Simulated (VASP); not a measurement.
# NbC (Niobocarbide) with PBE + D3(BJ): from relaxation to properties, part 2 of 2

Aim: relax NbC (Niobocarbide), then compute properties on the relaxed cell. The start is a cell from a database of measured crystal structures.

VASP 6.6.1; PBE with D3(BJ); plane waves and PAW (Nb_sv, C).

Still holding for the runs below: This run has no spin polarisation. Its electron count is odd, so without a moment it is a metal by construction. The k-mesh is coarse for a metal.

So far. Step 7 (Vibrations at Γ (PBE + D3(BJ))): The three acoustic modes come out at zero, and all others are real. By the characters of their eigenvectors the optical modes sort into (cm⁻¹) infrared active: T1u 544. Step 8 (Volume scan with PBE + D3(BJ)): The pressure here is 22.30 GPa.

### 9. Volume scan with PBE + D3(BJ) (run 2) (continued)

Numbers from this step:

* free energy (TOTEN): -21.49 eV
* energy at zero smearing: -21.48 eV
* Fermi energy: 13.53 eV
* pressure: 14.07 GPa

The pressure falls from 22.30 to 14.07 GPa.

The run ends at a pressure of 14.07 GPa.

### 10. Volume scan with PBE + D3(BJ) (run 3)

INCAR reads:

```
SYSTEM = NbC
PREC = Accurate
ENCUT = 520
EDIFF = 1E-06
NELM = 100
ISMEAR = 0
SIGMA = 0.05
LREAL = .FALSE.
ALGO = Normal
GGA = PE
IVDW = 12
NBANDS = 14
LASPH = .TRUE.
LORBIT = 11
LWAVE = .FALSE.
LCHARG = .FALSE.
KPAR = 2
ISIF = 2
```

POSCAR reads:

```
NbC
1.0
    0.0000000000      2.2088536085      2.2088536085
    2.2088536085      0.0000000000      2.2088536085
    2.2088536085      2.2088536085      0.0000000000
Nb C
1 1
Direct
    0.0000000000      0.0000000000      0.0000000000
    0.5000000000      0.5000000000      0.5000000000
```

KPOINTS reads:

```
Automatic mesh
0
Gamma
7 7 7
0 0 0
```

The projector-augmented-wave data sets are Nb_sv and C (PBE family, release 64).

Command:

```bash
$ mpirun -np 2 vasp_std
```

Wall time 7 s (2 MPI ranks of Intel Xeon Platinum 8488C (Sapphire Rapids), shared host); peak memory 0.27 GiB; 9.6 s of CPU time.

The pressure falls from 14.07 to 6.63 GPa.

The run ends at a pressure of 6.63 GPa.

### 11. Volume scan with PBE + D3(BJ) (run 4)

INCAR is that of step 10.

POSCAR reads:

```
NbC
1.0
    0.0000000000      2.2237787478      2.2237787478
    2.2237787478      0.0000000000      2.2237787478
    2.2237787478      2.2237787478      0.0000000000
Nb C
1 1
Direct
    0.0000000000      0.0000000000      0.0000000000
    0.5000000000      0.5000000000      0.5000000000
```

KPOINTS is that of step 10.

Command:

```bash
$ mpirun -np 2 vasp_std
```

Wall time 7.8 s (2 MPI ranks); peak memory 0.27 GiB.

The pressure falls from 6.63 to -0.05 GPa, so it vanishes between these two volumes.

### 12. Volume scan with PBE + D3(BJ) (run 5)

INCAR is that of step 11.

POSCAR reads:

```
NbC
1.0
    0.0000000000      2.2385061886      2.2385061886
    2.2385061886      0.0000000000      2.2385061886
    2.2385061886      2.2385061886      0.0000000000
Nb C
1 1
Direct
    0.0000000000      0.0000000000      0.0000000000
    0.5000000000      0.5000000000      0.5000000000
```

KPOINTS is that of step 11.

Command:

```bash
$ mpirun -np 2 vasp_std
```

Elapsed: 5.6 s, on 2 MPI ranks; peak memory 0.27 GiB.

The pressure falls from -0.05 to -6.13 GPa.

The run ends at a pressure of -6.13 GPa.

### 13. Volume scan with PBE + D3(BJ) (run 6)

INCAR is that of step 12.

POSCAR reads:

```
NbC
1.0
    0.0000000000      2.2530423503      2.2530423503
    2.2530423503      0.0000000000      2.2530423503
    2.2530423503      2.2530423503      0.0000000000
Nb C
1 1
Direct
    0.0000000000      0.0000000000      0.0000000000
    0.5000000000      0.5000000000      0.5000000000
```

KPOINTS is that of step 12.

Command:

```bash
$ mpirun -np 2 vasp_std
```

The job ended after 7.4 s (2 MPI ranks; peak memory 0.27 GiB).

The pressure falls from -6.13 to -11.57 GPa.

The run ends at a pressure of -11.57 GPa.

### 14. Volume scan with PBE + D3(BJ) (run 7)

A prediction first. A parabola through the 6 pressures of evenly scaled cells so far, P = -0.08 -319.3 t +681 t² GPa with t = ln(V/V₁) and V₁ the volume at scale 1, gives -16.37 GPa at t = +0.0583.

INCAR is that of step 13.

POSCAR reads:

```
NbC
1.0
    0.0000000000      2.2673933255      2.2673933255
    2.2673933255      0.0000000000      2.2673933255
    2.2673933255      2.2673933255      0.0000000000
Nb C
1 1
Direct
    0.0000000000      0.0000000000      0.0000000000
    0.5000000000      0.5000000000      0.5000000000
```

KPOINTS is that of step 13.

Command:

```bash
$ mpirun -np 2 vasp_std
```

Run time: 5.4 s. Hardware: 2 MPI ranks; peak memory 0.27 GiB.

The pressure falls from -11.57 to -16.40 GPa. The parabola predicted -16.37 GPa, +0.02 GPa off.

### 15. Side by side

Times are for 2 MPI ranks of Intel Xeon Platinum 8488C (Sapphire Rapids), shared host. The runs compared:

| no. | volume scale | energy above the lowest point (meV/atom) | pressure (GPa) | time | memory (GiB) |
| --- | --- | --- | --- | --- | --- |
| 1 | 0.94 | 43.98 | 22.30 | 6.8 s | 0.27 |
| 2 | 0.96 | 18.92 | 14.07 | 7.6 s | 0.27 |
| 3 | 0.98 | 4.62 | 6.632 | 7 s | 0.27 |
| 4 | 1 | 0 | -0.05039 | 7.8 s | 0.27 |
| 5 | 1.02 | 4.09 | -6.131 | 5.6 s | 0.27 |
| 6 | 1.04 | 16.03 | -11.57 | 7.4 s | 0.27 |
| 7 | 1.06 | 35.03 | -16.40 | 5.4 s | 0.27 |

### 16. Fit for PBE + D3(BJ)

This step: Birch-Murnaghan fit, PBE with D3(BJ); plane waves and PAW (VASP 6.6.1).

This step runs nothing: it gathers the runs above.

Numbers from this step:

| Quantity | Value |
| --- | --- |
| pressure derivative of the bulk modulus | 4.237 |
| r.m.s. error of the fit | 1.89e-6 eV/atom |
| minimum inside the sampled range | yes |
| bulk modulus | 316.7 GPa |
| equilibrium volume of the fit | 11.00 Å³/atom |

Table of energy above the fitted minimum by volume:

| volume (Å³/atom) | energy above the fitted minimum (eV/atom) |
| --- | --- |
| 10.337 | 0.0440 |
| 10.557 | 0.0189 |
| 10.777 | 0.00462 |
| 10.997 | 3.7e-6 |
| 11.217 | 0.00409 |
| 11.437 | 0.0160 |
| 11.657 | 0.0350 |

The fitted volume lies +0.03 % from the relaxed one.

### 17. Summary of results

```
relaxed volume                            : 11.00 Å³/atom
relaxed conventional cell a, b, c         : 4.448, 4.448, 4.448 Å
space group after relaxing, within 0.02 Å : Fm-3m (No. 225)
band gap                                  : none, a metal
DOS at the Fermi level                    : 0.728 states/eV/cell
highest zone-centre mode                  : 544 cm⁻¹
bulk modulus from the fit                 : 317 GPa
volume from the fit                       : 11.0 Å³/atom
```

What this shows: With PBE + D3(BJ), NbC (Niobocarbide) relaxes to 11.00 Å³/atom in space group Fm-3m (held by the symmetry of the run), comes out as a metal and has a bulk modulus of 317 GPa. Against the listed cell the volume lies -1.4 %. Band structure (PBE + D3(BJ)): Of the bands kept, 3 cross the Fermi level on this path. Vibrations at Γ (PBE + D3(BJ)): The highest mode in this list at Γ, 543.7 cm⁻¹, is mostly motion of C (89 % of the kinetic energy). Spin-orbit coupling is left out; it would split some degenerate bands. The k-sampling is coarse for a metal, so the Fermi level, pressures and the shape of the cell carry errors. With an odd electron count and no spin the cell is a metal by construction. Modes at Γ alone can't show that the crystal is stable at other wave vectors. No search among competing phases was made, and a listed structure need not be the one stable at ambient conditions. All values are for a static lattice at zero temperature.

[Lines on the potential files, build, host, timing and source positions are cut from VASP's logs without a mark.]

[Logs are printed without paths, hosts, clocks, repeated set-up lines and the standing remarks that a program may print on its own settings, such as how far it seeks lower states.]

[Hosts, paths, dates, database ids (printed as entryN), source tags and the programs' standing remarks are cut or masked in the printed files.]

[A measured line is paired with the nearest computed mode of its activity, which favours agreement.]

[In band tables of VASP the shares of atoms and orbitals are scaled to a sum of 1 inside the atoms' spheres.]
